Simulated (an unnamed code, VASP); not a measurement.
**SnO (Romarchite): VASP beside the unnamed code**

Aim: how closely do two programs agree when they are given the same cell, functional and k mesh? The cell is taken from a series of runs on this material, whose earlier steps may have relaxed, scaled, displaced or heated it; both programs get it as it stands.

Main program and level: unnamed code; plane waves, with VASP 6.6.1 beside it; PBE with D3(BJ).

## 1. The structure

It takes space group P4/nmm (No. 129, tetragonal). The conventional cell has a = 3.782 Å, b = 3.782 Å, c = 4.506 Å, α = 90.00°, β = 90.00°, γ = 90.00°. Nearest to O lie 4 Sn at 2.22 Å. Nearest to Sn lie 4 O at 2.22 Å. Farther neighbours and most contacts between anions are not listed.

## 2. VASP: zone-centre phonons, PBE with D3(BJ)

Second derivatives magnify differences that forces hide, and they need a tight electronic threshold.

Lines of VASP's logs that name or quote its potential files are left out.

The input, INCAR:

```
SYSTEM = SnO
PREC = Accurate
ENCUT = 600
EDIFF = 1E-08
NELM = 120
ISMEAR = 1
SIGMA = 0.2
LREAL = .FALSE.
ALGO = Normal
GGA = PE
IVDW = 12
NBANDS = 26
LORBIT = 11
LWAVE = .FALSE.
LCHARG = .FALSE.
ISIF = 2
IBRION = 6
NFREE = 2
POTIM = 0.015
NSW = 1
LASPH = .TRUE.
GGA_COMPAT = .FALSE.
KPAR = 2
```

The input, POSCAR:

```
SnO
1.0
    3.7824803122      0.0000000000      0.0000000000
    0.0000000000      3.7824803122      0.0000000000
    0.0000000000      0.0000000000      4.5055615223
O Sn
2 2
Direct
    1.0000000000      0.0000000000      0.0000000000
    0.5000000000      0.5000000000      0.0000000000
    0.5000000000      0.0000000000      0.2578996755
    1.0000000000      0.5000000000      0.7421003245
```

The input, KPOINTS:

```
Automatic mesh
0
Gamma
12 12 10
0 0 0
```

PAW data sets: O and Sn_d (PBE family, release 64).

Run with:

```
mpirun -np 2 vasp_std
```

Numbers of over 12 decimals in the logs are rounded to 6 here.

Log:

```text
[banner, memory and clock lines left out]
running    2 mpi-ranks, on    1 nodes
 distrk:  each k-point on    1 cores,    2 groups
 distr:  one band on    1 cores,    1 groups

 POSCAR found type information on POSCAR O Sn
 POSCAR found :  2 types and       4 ions
 LDA part: xc-table for (Slater+PW92), standard interpolation
 POSCAR, INCAR and KPOINTS ok, starting setup
 FFT: planning ... GRIDC
 FFT: planning ... GRID_SOFT
 FFT: planning ... GRID
 WAVECAR not read
 entering main loop
       N       E                     dE             d eps       ncg     rms          rms(c)
DAV:   1     0.425662533858E+03    0.42566E+03   -0.22122E+04  8836   0.264E+03
DAV:   2     0.365828016877E+02   -0.38908E+03   -0.37829E+03  9168   0.583E+02
DAV:   3    -0.232011198954E+02   -0.59784E+02   -0.58786E+02  9922   0.194E+02
DAV:   4    -0.260745389017E+02   -0.28734E+01   -0.28560E+01 10538   0.440E+01
DAV:   5    -0.261350064893E+02   -0.60468E-01   -0.60405E-01 10412   0.692E+00    0.116E+01
DAV:   6    -0.225613452482E+02    0.35737E+01   -0.17752E+01 14456   0.481E+01    0.487E+00
DAV:   7    -0.225668239406E+02   -0.54787E-02   -0.20257E+00 10158   0.914E+00    0.248E+00
DAV:   8    -0.225583280825E+02    0.84959E-02   -0.33585E-01 12472   0.420E+00    0.846E-01
DAV:   9    -0.225474274694E+02    0.10901E-01   -0.69211E-02 14148   0.285E+00    0.237E-01
DAV:  10    -0.225486938147E+02   -0.12663E-02   -0.10010E-02 13004   0.975E-01    0.159E-01
DAV:  11    -0.225482021528E+02    0.49166E-03   -0.26561E-03 13410   0.514E-01    0.202E-02
DAV:  12    -0.225482480197E+02   -0.45867E-04   -0.39642E-04  9218   0.118E-01    0.358E-02
DAV:  13    -0.225482377072E+02    0.10312E-04   -0.35768E-05 13012   0.619E-02    0.782E-03
DAV:  14    -0.225482367611E+02    0.94608E-06   -0.77046E-06 12192   0.178E-02    0.368E-03
DAV:  15    -0.225482368463E+02   -0.85164E-07   -0.36917E-07 13090   0.491E-03    0.305E-03
DAV:  16    -0.225482369843E+02   -0.13804E-06   -0.81813E-08  9766   0.256E-03    0.118E-03
DAV:  17    -0.225482370673E+02   -0.82948E-07   -0.47676E-08  8548   0.171E-03    0.168E-04
DAV:  18    -0.225482370630E+02    0.42292E-08   -0.23604E-09  4774   0.478E-04
   1 F= -.23571047E+02 E0= -.23570545E+02  d E =-.150849E-02
[... from here on, the cycles between the ionic steps are left out ...]
   2 F= -.23570045E+02 E0= -.23569542E+02  d E =-.150805E-02
   3 F= -.23570045E+02 E0= -.23569542E+02  d E =-.150805E-02
   4 F= -.23570234E+02 E0= -.23569731E+02  d E =-.150974E-02
   5 F= -.23570234E+02 E0= -.23569731E+02  d E =-.150977E-02
   6 F= -.23570423E+02 E0= -.23569922E+02  d E =-.150405E-02
   7 F= -.23570423E+02 E0= -.23569922E+02  d E =-.150405E-02
   8 F= -.23570971E+02 E0= -.23570419E+02  d E =-.165557E-02
 Finite differences progress:
  Degree of freedom:   4/  4
  Displacement:        1/  2
  Total:               7/  8
 bond charge predicted
       N       E                     dE             d eps       ncg     rms          rms(c)
DAV:   1    -0.225339396570E+02    0.14033E-01   -0.43799E+00  9908   0.118E+01    0.411E-01
DAV:   2    -0.225457644987E+02   -0.11825E-01   -0.12314E-01 13042   0.262E+00    0.135E-01
DAV:   3    -0.225456120465E+02    0.15245E-03   -0.10357E-03 13240   0.904E-01    0.979E-02
DAV:   4    -0.225455718803E+02    0.40166E-04   -0.37223E-04 14534   0.616E-01    0.333E-02
DAV:   5    -0.225455944539E+02   -0.22574E-04   -0.21170E-04  9524   0.144E-01    0.727E-03
DAV:   6    -0.225455943835E+02    0.70342E-07   -0.64615E-06 13022   0.324E-02    0.530E-03
DAV:   7    -0.225455941844E+02    0.19909E-06   -0.12689E-06 10890   0.174E-02    0.122E-03
DAV:   8    -0.225455942909E+02   -0.10647E-06   -0.16706E-07 12152   0.677E-03    0.685E-04
DAV:   9    -0.225455943506E+02   -0.59712E-07   -0.20936E-08  6766   0.331E-03    0.172E-04
DAV:  10    -0.225455943581E+02   -0.74879E-08   -0.17067E-08  5468   0.249E-03
   9 F= -.23568213E+02 E0= -.23567789E+02  d E =-.127446E-02
 Finite differences progress:
  Degree of freedom:   4/  4
  Displacement:        2/  2
  Total:               8/  8
```

Parts of OUTCAR (step 2):

```text
ion  position               nearest neighbor table
   1  0.000  0.000  0.000-   3 2.22   4 2.22   4 2.22   3 2.22
   2  0.500  0.500  0.000-   3 2.22   4 2.22   3 2.22   4 2.22
   3  0.500  0.000  0.258-   1 2.22   2 2.22   2 2.22   1 2.22   4 3.45   4 3.45   4 3.45   4 3.45
                             4 3.54   4 3.54   4 3.54   4 3.54
   4  0.000  0.500  0.742-   1 2.22   2 2.22   1 2.22   2 2.22   3 3.45   3 3.45   3 3.45   3 3.45
                             3 3.54   3 3.54   3 3.54   3 3.54

  LATTYP: Found a simple tetragonal cell.
 ALAT       =     3.7824803122
 C/A-ratio  =     1.1911658886

 Subroutine GETGRP returns: Found 16 space group operations
 (whereof  8 operations were pure point group operations)

The static configuration has the point symmetry D_2d.
 The point group associated with its full space group is D_4h.

 Found    168 irreducible k-points:

   k-points           NKPTS =    168   k-points in BZ     NKDIM =    168   number of bands    NBANDS=     26

   dimension x,y,z NGX =    30 NGY =   30 NGZ =   36
   dimension x,y,z NGXF=    60 NGYF=   60 NGZF=   72

   ENCUT  =  600.0 eV  44.10 Ry    6.64 a.u.   7.55  7.55  9.00*2*pi/ulx,y,z

   NELECT =      40.0000    total number of electrons

 k-points in reciprocal lattice and weights: Automatic mesh
   0.00000000  0.00000000  0.00000000       0.001
   0.08333333  0.00000000  0.00000000       0.003
   0.16666667  0.00000000  0.00000000       0.003
   0.25000000  0.00000000  0.00000000       0.003
   0.33333333  0.00000000  0.00000000       0.003
   0.41666667  0.00000000  0.00000000       0.003
   0.50000000  0.00000000  0.00000000       0.001
   0.08333333  0.08333333  0.00000000       0.003
   0.16666667  0.08333333  0.00000000       0.006
[...]
25      14.3076      0.00000
    ...

 k-point     3 :       0.1667    0.0000    0.0000
  band No.  band energies     occupation
    ...
     16       1.9217      2.00000
     17       4.2122      2.00000
     18       4.6638      2.00000
     19       4.6754      2.00000
     20       8.0913      1.62906
     21      11.1334     -0.00000
     22      11.4217     -0.00000
     23      12.6392      0.00000
     24      13.9595      0.00000
     25      14.0611      0.00000
    ...

 k-point     4 :       0.2500    0.0000    0.0000
  band No.  band energies     occupation
    ...
     16       2.1462      2.00000
     17       3.9096      2.00000
     18       4.3748      2.00000
     19       4.4974      2.00000
     20       7.5918      2.00032
     21      10.9235     -0.00000
     22      11.9939     -0.00000
     23      12.8694      0.00000
     24      13.7181      0.00000
     25      14.3821      0.00000
    ...

 k-point     5 :       0.3333    0.0000    0.0000
  band No.  band energies     occupation
    ...
     16       2.4212      2.00000
     17       3.6681      2.00000
     18       4.0116      2.00000
     19       4.4293      2.00000
     20       6.7918      2.00000
     21      11.1344     -0.00000
     22      12.2243      0.00000
     23      13.1787      0.00000
     24      13.9059      0.00000
     25      14.5192      0.00000
    ...

 Edisp (eV)   -1.02262

  Total       1.76472     1.76472     1.83247     0.00000     0.00000     0.00000
  in kB      43.86166    43.86166    45.54544     0.00000     0.00000     0.00000
  external pressure =       44.42 kB  Pullay stress =        0.00 kB

  energy-cutoff  :      600.00
  volume of cell :       64.46
      direct lattice vectors                 reciprocal lattice vectors
     3.782480312  0.000000000  0.000000000     0.264376789  0.000000000  0.000000000
     0.000000000  3.782480312  0.000000000     0.000000000  0.264376789  0.000000000
     0.000000000  0.000000000  4.505561522     0.000000000  0.000000000  0.221947918

 POSITION                                       TOTAL-FORCE (eV/Angst)
 -----------------------------------------------------------------------------------
      0.00000      0.00000      0.00000         0.000000      0.000000     -0.051632
      1.89124      1.89124      0.00000         0.000000      0.000000     -0.051632
      1.89124      0.00000      1.14698         0.000000      0.000000      0.287843
      0.00000      1.89124      3.34358         0.000000      0.000000     -0.184579
 -----------------------------------------------------------------------------------
    total drift:                               -0.000000      0.000000     -0.000353

  FREE ENERGIE OF THE ION-ELECTRON SYSTEM (eV)
  ---------------------------------------------------
  free  energy   TOTEN  =       -23.5682134908 eV

  energy  without entropy=      -23.5669390330  energy(sigma->0) =      -23.56778867

 Eigenvectors and eigenvalues of the dynamical matrix
 ----------------------------------------------------

   1 f  =   14.476435 THz    90.958125 2PiTHz  482.881900 cm-1    59.869698 meV
             X         Y         Z           dx          dy          dz
      0.000000  0.000000  0.000000     0.175228   -0.682981    0.000000
      1.891240  1.891240  0.000000    -0.175228    0.682981    0.000000
      1.891240  0.000000  1.161983    -0.013226   -0.051552   -0.000000
      0.000000  1.891240  3.343579     0.013226    0.051552   -0.000000

   2 f  =   14.476435 THz    90.958125 2PiTHz  482.881900 cm-1    59.869698 meV
             X         Y         Z           dx          dy          dz
      0.000000  0.000000  0.000000    -0.682981   -0.175228   -0.000000
      1.891240  1.891240  0.000000     0.682981    0.175228    0.000000
      1.891240  0.000000  1.161983     0.051552   -0.013226    0.000000
      0.000000  1.891240  3.343579    -0.051552    0.013226    0.000000

   3 f  =   10.843379 THz    68.130963 2PiTHz  361.696206 cm-1    44.844594 meV
             X         Y         Z           dx          dy          dz
      0.000000  0.000000  0.000000    -0.000000   -0.000000    0.663877
      1.891240  1.891240  0.000000    -0.000000   -0.000000    0.663877
      1.891240  0.000000  1.161983     0.000000    0.000000   -0.243448
      0.000000  1.891240  3.343579     0.000000    0.000000   -0.243448

   4 f  =   10.822689 THz    68.000963 2PiTHz  361.006059 cm-1    44.759027 meV
             X         Y         Z           dx          dy          dz
      0.000000  0.000000  0.000000     0.000000   -0.000000    0.707107
      1.891240  1.891240  0.000000     0.000000   -0.000000   -0.707107
      1.891240  0.000000  1.161983    -0.000000    0.000000    0.000000
      0.000000  1.891240  3.343579    -0.000000   -0.000000    0.000000

   5 f  =    8.498842 THz    53.399798 2PiTHz  283.490848 cm-1    35.148370 meV
             X         Y         Z           dx          dy          dz
      0.000000  0.000000  0.000000     0.541308   -0.384026   -0.000000
      1.891240  1.891240  0.000000     0.541308   -0.384026    0.000000
      1.891240  0.000000  1.161983    -0.198963    0.141152    0.000000
      0.000000  1.891240  3.343579    -0.198963    0.141152   -0.000000

   6 f  =    8.498842 THz    53.399798 2PiTHz  283.490848 cm-1    35.148370 meV
             X         Y         Z           dx          dy          dz
      0.000000  0.000000  0.000000     0.384026    0.541308    0.000000
      1.891240  1.891240  0.000000     0.384026    0.541308   -0.000000
      1.891240  0.000000  1.161983    -0.141152   -0.198963    0.000000
      0.000000  1.891240  3.343579    -0.141152   -0.198963   -0.000000

   7 f  =    6.277626 THz    39.443490 2PiTHz  209.399077 cm-1    25.962165 meV
             X         Y         Z           dx          dy          dz
      0.000000  0.000000  0.000000     0.000000   -0.000000   -0.000000
      1.891240  1.891240  0.000000     0.000000   -0.000000   -0.000000
      1.891240  0.000000  1.161983    -0.000000    0.000000   -0.707107
      0.000000  1.891240  3.343579     0.000000   -0.000000    0.707107

   8 f  =    3.617692 THz    22.730629 2PiTHz  120.673213 cm-1    14.961565 meV
             X         Y         Z           dx          dy          dz
      0.000000  0.000000  0.000000    -0.048178   -0.022616   -0.000000
      1.891240  1.891240  0.000000     0.048178    0.022616   -0.000000
      1.891240  0.000000  1.161983    -0.638273    0.299624   -0.000000
      0.000000  1.891240  3.343579     0.638273   -0.299624   -0.000000

   9 f  =    3.617692 THz    22.730629 2PiTHz  120.673213 cm-1    14.961565 meV
             X         Y         Z           dx          dy          dz
      0.000000  0.000000  0.000000    -0.022616    0.048178    0.000000
      1.891240  1.891240  0.000000     0.022616   -0.048178   -0.000000
      1.891240  0.000000  1.161983    -0.299624   -0.638273    0.000000
      0.000000  1.891240  3.343579     0.299624    0.638273    0.000000

  10 f/i=    0.003239 THz     0.020350 2PiTHz    0.108032 cm-1     0.013394 meV
             X         Y         Z           dx          dy          dz
      0.000000  0.000000  0.000000     0.032648    0.241753    0.000000
      1.891240  1.891240  0.000000     0.032648    0.241753    0.000000
      1.891240  0.000000  1.161983     0.088823    0.657724    0.000000
      0.000000  1.891240  3.343579     0.088823    0.657724    0.000000

  11 f/i=    0.003239 THz     0.020350 2PiTHz    0.108032 cm-1     0.013394 meV
             X         Y         Z           dx          dy          dz
      0.000000  0.000000  0.000000     0.241753   -0.032648   -0.000000
      1.891240  1.891240  0.000000     0.241753   -0.032648   -0.000000
      1.891240  0.000000  1.161983     0.657724   -0.088823   -0.000000
      0.000000  1.891240  3.343579     0.657724   -0.088823   -0.000000

  12 f/i=    0.004023 THz     0.025276 2PiTHz    0.134185 cm-1     0.016637 meV
             X         Y         Z           dx          dy          dz
      0.000000  0.000000  0.000000     0.000000   -0.000000    0.243448
      1.891240  1.891240  0.000000     0.000000   -0.000000    0.243448
      1.891240  0.000000  1.161983     0.000000   -0.000000    0.663877
      0.000000  1.891240  3.343579     0.000000   -0.000000    0.663877

 ELASTIC MODULI CONTR FROM IONIC RELAXATION (kBar)
 Direction    XX          YY          ZZ          XY          YZ          ZX
 --------------------------------------------------------------------------------
 XX        -719.5039    -75.6595   -538.2986      0.0000      0.0000      0.0000
 YY         -75.6595   -719.5039   -538.2986      0.0000     -0.0000     -0.0000
 ZZ        -538.2986   -538.2986   -728.8198      0.0000      0.0000     -0.0000
 XY           0.0000      0.0000      0.0000      0.0000      0.0000      0.0000
 YZ           0.0000     -0.0000      0.0000      0.0000   -239.1000     -0.0000
 ZX           0.0000     -0.0000     -0.0000      0.0000     -0.0000   -239.0966
 --------------------------------------------------------------------------------

 total charge
# of ion       s       p       d       tot
------------------------------------------
    1        1.574   3.448   0.000   5.022
    2        1.574   3.448   0.000   5.022
    3        1.238   0.830  10.090  12.158
    4        1.238   0.830  10.090  12.158
--------------------------------------------------
tot          5.625   8.555  20.180  34.359

[... 1 further part left out ...]
```

The last energy, forces, stress and levels in OUTCAR belong to the last displaced cell, not to the cell of POSCAR.

Levels, forces or a CONTCAR printed for this step are those of its last displaced cell, not of the structure at rest.

[end of part 1 of 2]

[Lines on the potential files, build, host, timing and source positions are cut from VASP's logs without a mark.]

[Logs are printed without paths, hosts, clocks, repeated set-up lines and the standing remarks that a program may print on its own settings, such as how far it seeks lower states.]

[Hosts, paths, dates, database ids (printed as entryN), source tags and the programs' standing remarks are cut or masked in the printed files.]

[VASP runs that did not converge can be left out without a line of their own.]
